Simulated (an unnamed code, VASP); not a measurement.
# TiS2: VASP beside the unnamed code

Aim: how closely do two programs agree when they are given the same cell, functional and k mesh? The structure shown is the start of the unnamed-code relaxation below; VASP solves that cell, so the two are compared at the walk's first step.

Method: plane waves, with VASP 6.6.1 beside it; PBE with D3(BJ), in the unnamed code.

## (1) The starting structure

It takes space group P-3m1 (No. 164, trigonal). The conventional cell has a = 3.290 Å, b = 3.290 Å, c = 5.301 Å, α = 90.00°, β = 90.00°, γ = 120.00°. Nearest to S lie 3 Ti at 2.37 Å. Nearest to Ti lie 6 S at 2.37 Å. Farther neighbours and most contacts between anions are not listed.

## (2) the unnamed code: relaxation, PBE with D3(BJ)

The unnamed code runs on its PAW soft_1 files.

The two programs are compared at the cell with which this relaxation starts, whose forces are those of its first step.

Input file input.yaml:

```yaml
crystal:
  lattice:
    - [3.2901878725, 0.0, 0.0]
    - [-1.6450939362, 2.8493862808, 0.0]
    - [0.0, 0.0, 5.3009731192]
  atoms:
    - { symbol: S, position: [0.3333333333, 0.6666666667, 0.2687847816] }
    - { symbol: S, position: [0.6666666667, 0.3333333333, 0.7312152184] }
    - { symbol: Ti, position: [0.0, 0.0, 0.0] }
kpoints:
  mp_grid: { grid: [15, 15, 8] }
hamiltonian:
  xc: pbe
  dispersion: d3bj
  pseudopotentials: { kind: paw, paw: { folder: soft_1 } }
scf:
  occupations: { method: methfessel_paxton, width: 0.2 }
output:
  forces: true
  stress: true
  eigenvalues: true
relax:
  adjacent_minimum: "off"
  f_tol: 0.001
  max_steps: 60
  cell: { stress_tol: 0.01, fix: [volume] }
```

The run is started by

```sh
> dft run input.yaml --threads 4 --pin off --max-ram 10240MiB --backend cpu --events-out ev --progress --plain --runs-dir out
```

Numbers of over 12 decimals in the logs are rounded to 6 here.

The log of the run:

```text
Engine: dft, x86_64-unknown-linux-gnu
Pseudopotentials: kind: paw
Pseudopotential: S, paw, valence charge 6, recommended cutoff 420 eV (normal), soft_1/S.paw
Pseudopotential: Ti, paw, valence charge 12, recommended cutoff 420 eV (normal), soft_1/Ti.paw
Functional definition: PBE
  parameter kappa = 0.804
  parameter beta = 0.066725
  exchange = pbe_x(kappa = kappa, mu = beta*pi^2/3)
  correlation = pbe_c(beta = beta)
Crystal: 3 atoms, lattice volume = 49.697 Å³
Basis set: ecut = 420 eV, 989 PW (Γ), exchange–correlation on 48×48×72 points (8 copies of the dense FFT grid, shifted against one another)
Bands: 16, of which v1, the nominal top of the filled ones, is band 12 counted from 1 (11 counted from 0)
Symmetry: 12 space group operations
Space group: P-3m1 (ITA 164), of the structure as read, at distance tolerance 3.7e-5 Å
k-points: 192 of 1800
Non-local potential: S, projectors of the file, l = 0: 2, l = 1: 2, l = 2: 1
Non-local potential: Ti, projectors of the file, l = 0: 3, l = 1: 2, l = 2: 3, l = 3: 1
PAW form: soft (Blöchl's): semilocal exchange-correlation on the pseudo side does not see the compensation charge
PAW one-centre angular grid: S, 110 points (default); XC on 64 Gauss nodes
PAW one-centre angular grid: Ti, 590 points (default); XC on 64 Gauss nodes
Initial density: superposition of atomic densities (chi_scale 0.1, normalization cell, long waves kept (reshape's long-wave potential 0.04 eV rms))
Initial wavefunctions: pseudopotential atomic-orbital guess
Functional: x = pbe(κ = 0.804, μ = 0.219515), c = pbe(β = 0.066725)
SCF iter   1: F=—  HF=-4310.905468 eV  |F-HF|=—  |Δ(HF+E_count)|=         —  Δρ=1.06e-1  dr2=1.69e1  ethr=3.10e-3  ⟨swp⟩=5.3  Hψ=16415  notcnv=0
preconditioner: auto → Kerker (q_TF=auto, 2.417 Å⁻¹)  [metal: Δε(μ)=0.018 eV  Ē_g=6.799 eV  σ=0.200 eV  W_gap=0.07  n_scr=10 (ndim 8)  ℏωp=21.1 eV  f_vac=0.000  D(μ)=1.24/eV (n_scr^D=2)]
SCF iter   2: F=—  HF=-4309.561585 eV  |F-HF|=—  |Δ(HF+E_count)|=    1.34e0  S|Δr|=    0.00e0  Δρ=5.52e-2  dr2=5.60e0  ethr=3.10e-3  ⟨swp⟩=2.8  Hψ=5673  notcnv=0  defer=1
SCF iter   3: F=—  HF=-4308.804163 eV  |F-HF|=—  |Δ(HF+E_count)|=   7.57e-1  S|Δr|=    0.00e0  Δρ=1.10e-2  dr2=1.75e-1  ethr=3.10e-3  ⟨swp⟩=3.1  Hψ=5469  notcnv=0
SCF iter   4: F=—  HF=-4308.780769 eV  |F-HF|=—  |Δ(HF+E_count)|=   2.34e-2  S|Δr|=    0.00e0  Δρ=3.84e-3  dr2=9.39e-3  ethr=7.30e-4  ⟨swp⟩=1.6  Hψ=4551  notcnv=0
SCF iter   5: F=—  HF=-4308.781345 eV  |F-HF|=—  |Δ(HF+E_count)|=   5.76e-4  S|Δr|=    0.00e0  Δρ=1.50e-3  dr2=1.52e-3  ethr=3.91e-5  ⟨swp⟩=2.2  Hψ=4485  notcnv=0
SCF iter   6: F=—  HF=-4308.781653 eV  |F-HF|=—  |Δ(HF+E_count)|=   3.08e-4  S|Δr|=    0.00e0  Δρ=3.98e-4  dr2=1.08e-4  ethr=6.33e-6  ⟨swp⟩=2.2  Hψ=4328  notcnv=0
SCF iter   7: F=—  HF=-4308.781677 eV  |F-HF|=—  |Δ(HF+E_count)|=   2.45e-5  S|Δr|=    0.00e0  Δρ=7.76e-5  dr2=4.08e-6  ethr=4.51e-7  ⟨swp⟩=2.5  Hψ=5317  notcnv=0
SCF iter   8: F=—  HF=-4308.781681 eV  |F-HF|=—  |Δ(HF+E_count)|=   3.48e-6  S|Δr|=    0.00e0  Δρ=1.85e-5  dr2=2.07e-7  ethr=1.70e-8  ⟨swp⟩=2.1  Hψ=4603  notcnv=0
SCF iter   9: F=-4308.781681 eV  HF=-4308.781681 eV  |F-HF|=1.77e-8  |Δ(HF+E_count)|=   1.35e-7  S|Δr|=    0.00e0  Δρ=6.81e-6  dr2=3.00e-8  ethr=4.17e-10  ⟨swp⟩=7.2  Hψ=15544  notcnv=0
SCF 1 converged in 9 iterations: F = -4308.781681 eV  dr2 = 3.00e-8
  greatest PAW one-centre occupation: 0.999 electrons in one spin orbital (limit 2), on the Ti atom at site 2 (counted from 0), in its partial waves of l = 0
relax step   1: F+E_penalty+E_count = -4308.78168089 eV  Δ(F+E_penalty+E_count) = +0.000e0 eV  max|allowed force component| = 2.541e-1 eV/Å  Δτ_max = 0.0000 Å  P = +5.975 GPa  Ω = 49.697 Å³  fix = [volume]  reactions: volume +5.975 GPa  (9 SCF iters, dr2 threshold 1.00e-7 eV, accepted)
[...]
relax step   2: F+E_penalty+E_count = -4308.78584632 eV  Δ(F+E_penalty+E_count) = -4.165e-3 eV  max|allowed force component| = 3.823e-2 eV/Å  Δτ_max = 0.0199 Å  P = +4.505 GPa  Ω = 49.697 Å³  energy of the carried Pulay correction = -6.334e-18 eV  fix = [volume]  reactions: volume +4.505 GPa  (4 SCF iters, dr2 threshold 3.00e-7 eV, accepted)
[...]
relax step   3: F+E_penalty+E_count = -4308.78594678 eV  Δ(F+E_penalty+E_count) = -1.005e-4 eV  max|allowed force component| = 6.976e-4 eV/Å  Δτ_max = 0.0026 Å  P = +4.693 GPa  Ω = 49.697 Å³  energy of the carried Pulay correction = -2.111e-18 eV  fix = [volume]  reactions: volume +4.693 GPa  (3 SCF iters, dr2 threshold 9.14e-8 eV, accepted)
[...]
relax step   4: F+E_penalty+E_count = -4308.78595281 eV  Δ(F+E_penalty+E_count) = -6.032e-6 eV  max|allowed force component| = 6.721e-4 eV/Å  Δτ_max = 0.0000 Å  P = +4.692 GPa  Ω = 49.697 Å³  fix = [volume]  reactions: volume +4.692 GPa  stress off target by 7.04e-3 GPa on what of the cell is left free  SCF on the basis re-selected at this cell (its energy is not comparable with the rows above)  (7 SCF iters)
basis re-selected at this cell: Δ(F+E_penalty+E_count) = -6.032e-6 eV, ΔP = -0.000 GPa vs the last step (what re-selecting the basis moved, of the pressure what is left beyond the Pulay correction that the steps carried, after the strain that the cell walked since its last selection, with what the two solves' SCF thresholds leave and, on support functions, any second-order correction that the steps lacked; it is no m [...]
SCF converged after 7 iterations
Stability not checked: this state was not tested for a lower state beside it, because cold or Methfessel-Paxton smearing, or corrected tetrahedra, fill the levels in a way that the test cannot read (fill_not_monotonic; see scf.lower_state_search)
Free energy (F): -4308.785953 eV
Harris-Foulkes:  -4308.785953 eV  (|F-HF|=9.09e-13)
Internal energy: -4308.787046 eV  (E = F + TS)
E sigma→0 (E₀):  -4308.786226 eV
Entropy (-TS):   0.001093 eV (0.364 meV/atom)
Fermi energy:    9.887746 eV
--- Per-component energies (eV) ---
  E_band       = -166.597307
  E_kinetic    = 494.803362
  E_local      = -1412.816131  (includes V_loc(G=0)·N_el)
  E_nonlocal   = 128.800610
  E_hartree    = 563.930339
  E_xc         = -296.034016
  E_vxc        = -313.710263  (∫ρ·V_xc dr)
  E_paw        = -2258.383945  (= ΣΔE_a)
  E_vpaw       = -191.535493  (= ΣTr[D̂ρ^β])
  E_aug_tail   = -0.000075  (compensation charges beyond the density's cutoff)
  E_ewald      = -1527.744620
  E_disp       = -1.342570  (pairwise vdW)
  E_smearing   = 0.001093  (= −TS)
  E_closure    = -0.000000  (closes the sum)
  Σ components = -4308.785953   (vs F -4308.785953, Δ=0.00e0)
--- Forces (eV/Å), atoms counted from 1 ---
  atom   1  S     -0.00000000     0.00000000    -0.00067214
  atom   2  S      0.00000000    -0.00000000     0.00067214
  atom   3  Ti    -0.00000000    -0.00000000     0.00000000
  max |Σ_I F_I| component: 1.39e-17 eV/Å
--- Stress (GPa, compression-positive) ---
        4.695903      -0.000000      -0.000000
        0.000000       4.695903      -0.000000
       -0.000000      -0.000000       4.685338
  P = ⅓ Tr σ = 4.6924 GPa (46.924 kbar)
--- Band table (eV; the first three rows and the last of 192) ---
  k-point 0: bands = [... 8 lower, 7.1088, 10.2023, 10.2023, 10.4430, 10.5323, 10.5323, 10.7441, 13.3254]
  k-point 1: bands = [... 8 lower, 7.1246, 9.7642, 10.1288, 10.1288, 10.5281, 10.5281, 11.1631, 13.4306]
  k-point 2: bands = [... 8 lower, 7.1642, 8.7641, 9.9665, 9.9665, 10.5120, 10.5120, 11.4683, 13.6811]
  k-point 191: bands = [... 8 lower, 6.0154, 6.1501, 7.6640, 7.6640, 11.4098, 11.4379, 11.4379, 14.1724]
--- Relaxed structure (3 steps of the walk, 3 accepted, 1 SCFs on fresh bases) ---
  F+E_penalty+E_count = -4308.78595281 eV   max|allowed force component| = 6.721e-4 eV/Å   (the final SCF, on the basis selected at the relaxed cell)
  cell:  # Å, volume = 49.6967 Å³
    - [3.294609, -2.8906290101391693e-11, 1.6340981477127247e-19]
    - [-1.647305, 2.853215, 0]
    - [2.6327707385872224e-19, 0, 5.286754]
  atoms:
    - { symbol: S, position: [0.333333, 0.666667, 0.272037] }
    - { symbol: S, position: [0.666667, 0.333333, 0.727963] }
    - { symbol: Ti, position: [0, 0, 2.181641542623786e-19] }
```

The job ended after 14 s (4 threads of Intel Xeon at 2.70GHz, shared host; peak memory 0.5 GiB).

The column dr2 measures how far the density is from self-consistency, as an energy; F and HF (Harris–Foulkes) agree once it is small.

## (3) VASP: single point, PBE with D3(BJ), start cell, pair 1

The same cell, functional, mesh and smearing now go to VASP, with its own data sets.

Lines of VASP's logs that name or quote its potential files are left out.

Input file INCAR:

```
SYSTEM = TiS2
PREC = Accurate
ENCUT = 400
EDIFF = 1E-06
NELM = 120
ISMEAR = 1
SIGMA = 0.2
LREAL = .FALSE.
ALGO = Normal
GGA = PE
IVDW = 12
NBANDS = 18
LASPH = .TRUE.
LORBIT = 11
LWAVE = .FALSE.
LCHARG = .FALSE.
ISIF = 2
GGA_COMPAT = .FALSE.
KPAR = 2
```

Input file POSCAR:

```
TiS2
1.0
    3.2901880000      0.0000000000      0.0000000000
   -1.6450940000      2.8493860000      0.0000000000
    0.0000000000      0.0000000000      5.3009730000
S Ti
2 1
Direct
    0.3333333918      0.6666667837      0.2687848061
    0.6666666082      0.3333332163      0.7312151939
    0.0000000000      0.0000000000      0.0000000000
```

Input file KPOINTS:

```
Automatic mesh
0
Gamma
15 15 8
0 0 0
```

The projector-augmented-wave data sets are S and Ti_sv (PBE family, release 64).

The run is started by

```sh
> mpirun -np 2 vasp_std
```

The log of the run:

```text
[banner, memory and clock lines left out]
running    2 mpi-ranks, on    1 nodes
 distrk:  each k-point on    1 cores,    2 groups
 distr:  one band on    1 cores,    1 groups

 POSCAR found type information on POSCAR S Ti
 POSCAR found :  2 types and       3 ions
 LDA part: xc-table for (Slater+PW92), standard interpolation
 POSCAR, INCAR and KPOINTS ok, starting setup
 FFT: planning ... GRIDC
 FFT: planning ... GRID_SOFT
 FFT: planning ... GRID
 WAVECAR not read
 entering main loop
       N       E                     dE             d eps       ncg     rms          rms(c)
DAV:   1     0.187810226620E+03    0.18781E+03   -0.10284E+04  6920   0.115E+03
DAV:   2    -0.481812906594E+01   -0.19263E+03   -0.18707E+03  7378   0.325E+02
DAV:   3    -0.222862203051E+02   -0.17468E+02   -0.17028E+02  9450   0.947E+01
DAV:   4    -0.229291365414E+02   -0.64292E+00   -0.64191E+00  9080   0.171E+01
DAV:   5    -0.229489641159E+02   -0.19828E-01   -0.19823E-01 10072   0.281E+00    0.158E+01
DAV:   6    -0.206667006990E+02    0.22823E+01   -0.28313E+01  8372   0.456E+01    0.104E+01
DAV:   7    -0.199062773166E+02    0.76042E+00   -0.14159E+01  8732   0.285E+01    0.633E+00
DAV:   8    -0.197386656123E+02    0.16761E+00   -0.24824E+00  8272   0.131E+01    0.247E+00
DAV:   9    -0.196950673930E+02    0.43598E-01   -0.38119E-01  8582   0.514E+00    0.645E-01
DAV:  10    -0.196957642552E+02   -0.69686E-03   -0.15469E-02  7972   0.961E-01    0.297E-01
DAV:  11    -0.196964683635E+02   -0.70411E-03   -0.39273E-03 10026   0.439E-01    0.273E-01
DAV:  12    -0.196956728033E+02    0.79556E-03   -0.27511E-03  9560   0.383E-01    0.797E-02
DAV:  13    -0.196956689573E+02    0.38461E-05   -0.17136E-04  7882   0.100E-01    0.325E-02
DAV:  14    -0.196956612912E+02    0.76661E-05   -0.34267E-05  9022   0.377E-02    0.120E-02
DAV:  15    -0.196956613371E+02   -0.45923E-07   -0.97135E-07  4434   0.788E-03
   1 F= -.21037227E+02 E0= -.21037675E+02  d E =0.134358E-02
```

Parts of OUTCAR (step 3):

```text
ion  position               nearest neighbor table
   1  0.333  0.667  0.269-   3 2.37   3 2.37   3 2.37
   2  0.667  0.333  0.731-   3 2.37   3 2.37   3 2.37
   3  0.000  0.000  0.000-   1 2.37   2 2.37   2 2.37   1 2.37   2 2.37   1 2.37

  LATTYP: Found a hexagonal cell.
 ALAT       =     3.2901880000
 C/A-ratio  =     1.6111459284

 Subroutine GETGRP returns: Found 12 space group operations
 (whereof 12 operations were pure point group operations)

The static configuration has the point symmetry D_3d.

 Found    192 irreducible k-points:

   k-points           NKPTS =    192   k-points in BZ     NKDIM =    192   number of bands    NBANDS=     18

   dimension x,y,z NGX =    24 NGY =   24 NGZ =   36
   dimension x,y,z NGXF=    48 NGYF=   48 NGZF=   72

   ENCUT  =  400.0 eV  29.40 Ry    5.42 a.u.   5.37  5.37  8.64*2*pi/ulx,y,z

   NELECT =      24.0000    total number of electrons

 k-points in reciprocal lattice and weights: Automatic mesh
   0.00000000  0.00000000  0.00000000       0.001
   0.06666667  0.00000000  0.00000000       0.003
   0.13333333  0.00000000  0.00000000       0.003
   0.20000000 -0.00000000  0.00000000       0.003
   0.26666667  0.00000000  0.00000000       0.003
   0.33333333  0.00000000  0.00000000       0.003
   0.40000000 -0.00000000  0.00000000       0.003
   0.46666667  0.00000000  0.00000000       0.003
   0.06666667  0.06666667  0.00000000       0.003
[...]
0.33333333  0.26666667  0.50000000       0.007
   0.33333333  0.33333333  0.50000000       0.001

 average (electrostatic) potential at core
       1 -84.1856       2 -84.1856       3 -74.2608

 E-fermi :   7.1610

 k-point     1 :       0.0000    0.0000    0.0000
  band No.  band energies     occupation
    ...
      5      -7.3223      2.00000
      6      -5.0077      2.00000
      7       0.9830      2.00000
      8       4.3335      2.00000
      9       4.3335      2.00000
     10       7.4679     -0.05220
     11       7.4679     -0.05220
     12       7.6543     -0.00269
     13       7.7917     -0.00008
     14       7.7917     -0.00008
    ...

 k-point     2 :       0.0667    0.0000    0.0000
  band No.  band energies     occupation
    ...
      7       1.0571      2.00000
      8       4.2256      2.00000
      9       4.3537      2.00000
     10       6.8668      2.05783
     11       7.0901      1.56064
     12       7.5800     -0.01163
     13       7.9046     -0.00000
     14       8.1318     -0.00000
     15       8.2271     -0.00000
     16      10.6365     -0.00000
    ...

 k-point     3 :       0.1333    0.0000    0.0000
  band No.  band energies     occupation
    ...
      7       1.2749      2.00000
      8       3.9527      2.00000
      9       4.4074      2.00000
     10       5.8892      2.00000
     11       6.6066      2.00063
     12       7.2883      0.12861
     13       7.8342     -0.00002
     14       8.4913     -0.00000
     15       8.5191     -0.00000
     16      10.6786     -0.00000
    ...

 Edisp (eV)   -1.34157

  Total       1.74985     1.74985     1.85090    -0.00000    -0.00000     0.00000
  in kB      56.41358    56.41356    59.67144    -0.00000    -0.00000     0.00000
  external pressure =       57.50 kB  Pullay stress =        0.00 kB

  energy-cutoff  :      400.00
  volume of cell :       49.70
      direct lattice vectors                 reciprocal lattice vectors
     3.290188000  0.000000000  0.000000000     0.303934000  0.175476401  0.000000000
    -1.645094000  2.849386000  0.000000000     0.000000000  0.350952802  0.000000000
     0.000000000  0.000000000  5.300973000     0.000000000  0.000000000  0.188644613

 POSITION                                       TOTAL-FORCE (eV/Angst)
 -----------------------------------------------------------------------------------
     -0.00000      1.89959      1.42482        -0.000000     -0.000000      0.263769
      1.64509      0.94979      3.87615         0.000000     -0.000000     -0.263769
      0.00000      0.00000      0.00000         0.000000      0.000000      0.000000
 -----------------------------------------------------------------------------------
    total drift:                               -0.000000     -0.000000     -0.000000

  FREE ENERGIE OF THE ION-ELECTRON SYSTEM (eV)
  ---------------------------------------------------
  free  energy   TOTEN  =       -21.0372271430 eV

  energy  without entropy=      -21.0385707278  energy(sigma->0) =      -21.03767500

 total charge
# of ion       s       p       d       tot
------------------------------------------
    1        1.361   2.390   0.000   3.750
    2        1.361   2.390   0.000   3.750
    3        2.197   6.221   1.896  10.313
--------------------------------------------------
tot          4.918  11.000   1.896  17.814

[... 3 further parts left out ...]
```

This run has no spin polarisation, so a moment on Ti, if there is one, isn't seen.

## (4) Comparison

Known differences besides the potentials themselves: the cutoff is 420 eV in the unnamed code and 400 eV in VASP. Total energies have different zeros and are not compared.

Forces (eV/Å; atoms numbered as in POSCAR):

```
atom       unnamed x, y, z          VASP x, y, z
  S1   0.000, 0.000, 0.254   0.000, 0.000, 0.264
  S2  0.000, 0.000, -0.254  0.000, 0.000, -0.264
 Ti3   0.000, 0.000, 0.000   0.000, 0.000, 0.000
```

The forces differ by 4.5 meV/Å r.m.s., which is 3.7 % of the r.m.s. force of 0.124 eV/Å (both taken over all components).

## (5) the unnamed code: relaxation, PBE with D3(BJ)

The two programs are compared at the cell with which this relaxation starts, whose forces are those of its first step. The cell compared in this pair holds 50.78 Å³, against 49.70 Å³ for the pair before.

The structure compared here is the start of the unnamed-code relaxation; VASP solves that cell, so the two are compared at the walk's first step.

input.yaml, the sections that differ from step 2:

```yaml
crystal:
  lattice:
    - [3.307836247, 0.0, 0.0]
    - [-1.6539181235, 2.8646702214, 0.0]
    - [0.0, 0.0, 5.358571365]
  atoms:
    - { symbol: S, position: [0.3333333333, 0.6666666667, 0.2654439117] }
    - { symbol: S, position: [0.6666666667, 0.3333333333, 0.7345560883] }
    - { symbol: Ti, position: [0.0, 0.0, 0.0] }
# kpoints, hamiltonian, scf, output, relax: as in step 2
```

The run is started by

```sh
> dft run input.yaml --threads 4 --pin off --max-ram 10240MiB --backend cpu --events-out ev --progress --plain --runs-dir out
```

The log of the run:

```text
[...]
Crystal: 3 atoms, lattice volume = 50.777 Å³
Basis set: ecut = 420 eV, 989 PW (Γ), exchange–correlation on 48×48×72 points (8 copies of the dense FFT grid, shifted against one another)
Bands: 16, of which v1, the nominal top of the filled ones, is band 12 counted from 1 (11 counted from 0)
Symmetry: 12 space group operations
[...]
k-points: 192 of 1800
[...]
k-point 191: bands = [... 8 lower, 5.6909, 5.9454, 7.3342, 7.3342, 11.0120, 11.0907, 11.0907, 13.7266]
--- Relaxed structure (3 steps of the walk, 3 accepted, 1 SCFs on fresh bases) ---
[...]
cell:  # Å, volume = 50.7771 Å³
    - [3.313859, 0.0, 0.0]
    - [-1.656930, 2.869886, 0]
    - [0.0, 0, 5.339111]
  atoms:
    - { symbol: S, position: [0.333333, 0.666667, 0.268785] }
    - { symbol: S, position: [0.666667, 0.333333, 0.731215] }
    - { symbol: Ti, position: [0, 0, 0] }
[key lines of the parts left out:]
SCF converged after 7 iterations
Free energy (F): -4308.812541 eV
Fermi energy:    9.555860 eV
P = ⅓ Tr σ = 3.2257 GPa (32.257 kbar)
```

It took 14 s on 4 threads of Intel Xeon at 2.70GHz, shared host; peak memory 0.5 GiB.

[end of part 1 of 2]

[Lines on the potential files, build, host, timing and source positions are cut from VASP's logs without a mark.]

[Logs are printed without paths, hosts, clocks, repeated set-up lines and the standing remarks that a program may print on its own settings, such as how far it seeks lower states.]

[Hosts, paths, dates, database ids (printed as entryN), source tags and the programs' standing remarks are cut or masked in the printed files.]

[VASP runs that did not converge can be left out without a line of their own.]
